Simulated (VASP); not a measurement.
## A VASP 6.6.1 single-point calculation on H$_{4}$BrN

INCAR

```
METAGGA = R2SCAN
EDIFF = 1E-7
ISMEAR = 0
IBRION = -1
NSW = 0
LCHARG = .FALSE.
PREC = Accurate
NBANDS = 17
LWAVE = .FALSE.
ALGO = Normal
ENCUT = 520
LASPH = .TRUE.
NELM = 120
LMAXMIX = 4
LREAL = .FALSE.
ISIF = 2
SIGMA = 0.01
```

KPOINTS

```
KPOINTS created by Atomic Simulation Environment
0
Gamma
6 6 6
0 0 0
```

POSCAR

```
H  Br N
 1.0000000000000000
     3.9857548147381623    0.0000000000000000    0.0000000000000000
     0.0000000000000000    3.9857548147381623    0.0000000000000000
     0.0000000000000000    0.0000000000000000    3.9857548147381623
 H   Br  N
   4   1   1
Cartesian
  0.5961385885066229  0.5961385885066229  0.5961385885066229
  0.5961385885066229  3.3896162262315395  3.3896162262315395
  3.3896162262315395  3.3896162262315395  0.5961385885066229
  3.3896162262315395  0.5961385885066229  3.3896162262315395
  1.9928774073690811  1.9928774073690811  1.9928774073690811
 -0.0000000000000000 -0.0000000000000000  0.0000000000000000
```

The recommended PBE PAW datasets give the neutral cell 16 valence electrons.

Command

```
mpirun -np 1 vasp_std
```

OSZICAR

```
N       E                     dE             d eps       ncg     rms          rms(c)
DAV:   1     0.395194076476E+02    0.39519E+02   -0.66916E+03   680   0.828E+02
DAV:   2    -0.402543743857E+02   -0.79774E+02   -0.72838E+02   937   0.162E+02
DAV:   3    -0.453565700420E+02   -0.51022E+01   -0.50759E+01   820   0.423E+01
DAV:   4    -0.453903655075E+02   -0.33795E-01   -0.33788E-01   877   0.414E+00
DAV:   5    -0.453905460709E+02   -0.18056E-03   -0.18055E-03   854   0.296E-01    0.788E+00
DAV:   6    -0.396307920490E+02    0.57598E+01   -0.17135E+00   875   0.104E+01    0.418E+00
DAV:   7    -0.396796825369E+02   -0.48890E-01   -0.68680E-01   716   0.527E+00    0.251E+00
DAV:   8    -0.397018589560E+02   -0.22176E-01   -0.46605E-02   818   0.168E+00    0.510E-01
DAV:   9    -0.397033869679E+02   -0.15280E-02   -0.53509E-03   874   0.797E-01    0.121E-01
DAV:  10    -0.397039647724E+02   -0.57780E-03   -0.15805E-03   817   0.284E-01    0.684E-02
DAV:  11    -0.397039780505E+02   -0.13278E-04   -0.23085E-04   834   0.133E-01    0.322E-02
DAV:  12    -0.397039998117E+02   -0.21761E-04   -0.65977E-05   712   0.631E-02    0.524E-03
DAV:  13    -0.397039988225E+02    0.98916E-06   -0.16082E-06   940   0.968E-03    0.249E-03
DAV:  14    -0.397039987245E+02    0.98043E-07   -0.11294E-07   681   0.234E-03
   1 F= -.39703999E+02 E0= -.39703999E+02  d E =-.469806E-43
```

From OUTCAR

```
k-points           NKPTS =     20   k-points in BZ     NKDIM =     20   number of bands    NBANDS=     17

   NELECT =      16.0000    total number of electrons

   dimension x,y,z NGX =    30 NGY =   30 NGZ =   30
   dimension x,y,z NGXF=    60 NGYF=   60 NGZF=   60

  energy-cutoff  :      520.00
  volume of cell :       63.32
      direct lattice vectors                 reciprocal lattice vectors
     3.985754815  0.000000000  0.000000000     0.250893506  0.000000000  0.000000000
     0.000000000  3.985754815  0.000000000     0.000000000  0.250893506  0.000000000
     0.000000000  0.000000000  3.985754815     0.000000000  0.000000000  0.250893506

 k-points in reciprocal lattice and weights: KPOINTS created by Atomic Simulation Env
   0.00000000  0.00000000  0.00000000       0.005
   0.16666667  0.00000000  0.00000000       0.028
   0.33333333  0.00000000  0.00000000       0.028
   0.50000000  0.00000000  0.00000000       0.014
   0.16666667  0.16666667  0.00000000       0.056
   0.33333333  0.16666667  0.00000000       0.111
   0.50000000  0.16666667  0.00000000       0.056
   0.33333333  0.33333333  0.00000000       0.056
   ...

 E-fermi :  -0.5778

 k-point     1 :       0.0000    0.0000    0.0000
  band No.  band energies     occupation
      1     -19.9499      2.00000
      2     -13.8099      2.00000
      3      -8.4159      2.00000
      4      -8.4159      2.00000
      5      -8.4159      2.00000
      6      -0.7427      2.00000
      7      -0.7427      2.00000
      8      -0.7427      2.00000
      9       4.2008      0.00000
     10       6.8399      0.00000
     11       6.8399      0.00000
     12       9.8402      0.00000
     13       9.8402      0.00000
     14       9.8402      0.00000
     15      15.1406      0.00000
     16      15.1406      0.00000
     17      15.1406      0.00000

 k-point     2 :       0.1667    0.0000    0.0000
  band No.  band energies     occupation
      1     -19.9296      2.00000
      2     -13.8214      2.00000
      3      -8.4317      2.00000
      4      -8.3946      2.00000
      5      -8.3946      2.00000
      6      -1.3105      2.00000
      7      -0.7754      2.00000
      8      -0.7754      2.00000
      9       4.8670      0.00000
     10       7.1029      0.00000
     11       7.4990      0.00000
     12       9.7223      0.00000
     13       9.7224      0.00000
     14       9.9430      0.00000
     15      13.3935      0.00000
     16      14.0702      0.00000
     17      14.0702      0.00000

 k-point     3 :       0.3333    0.0000    0.0000
  band No.  band energies     occupation
      1     -19.8886      2.00000
      2     -13.8475      2.00000
      3      -8.4491      2.00000
      4      -8.3514      2.00000
      5      -8.3513      2.00000
      6      -2.1950      2.00000
      7      -0.8436      2.00000
      8      -0.8436      2.00000
      9       6.1712      0.00000
     10       7.8870      0.00000
     11       8.5043      0.00000
     12       9.5993      0.00000
     13       9.5993      0.00000
     14      10.3855      0.00000
     15      11.0814      0.00000
     16      12.7206      0.00000
     17      12.7206      0.00000

 ...

  Total        0.2104711      0.2104711      0.2104711      0.0000000      0.0000000     -0.0000000
  in kB        5.3256340      5.3256340      5.3256340      0.0000000      0.0000000     -0.0000000
  external PRESSURE =       5.3256340 kB  Pullay stress =       0.0000000 kB

 POSITION                                       TOTAL-FORCE (eV/Angst)
 -----------------------------------------------------------------------------------
      0.59614      0.59614      0.59614         0.015376      0.015376      0.015376
      0.59614      3.38962      3.38962         0.015376     -0.015376     -0.015376
      3.38962      3.38962      0.59614        -0.015376     -0.015376      0.015376
      3.38962      0.59614      3.38962        -0.015376      0.015376     -0.015376
      1.99288      1.99288      1.99288        -0.000000      0.000000     -0.000000
      0.00000      0.00000      0.00000        -0.000000     -0.000000     -0.000000
 -----------------------------------------------------------------------------------
    total drift:                               -0.000000     -0.000000      0.000000

  FREE ENERGIE OF THE ION-ELECTRON SYSTEM (eV)
  ---------------------------------------------------
  free  energy   TOTEN  =       -39.7039987245 eV

  energy  without entropy=      -39.7039987245  energy(sigma->0) =      -39.70399872
```

It converged. Results: gap between bands v and c on the k mesh 4.87 eV; least direct gap on the k mesh 4.94 eV; pressure 0.5 GPa; largest force 0.03 eV/Å. Band v is the last that the valence electrons fill when counted band by band, and c is the next.

On sound settings r²SCAN gives a gap of 4.87 eV on its mesh and a pressure of 0.5 GPa for the intended cell.

The run took about 52 s on one core of a shared host (Intel Xeon Platinum 8488C) and held 0.18 GiB at most.
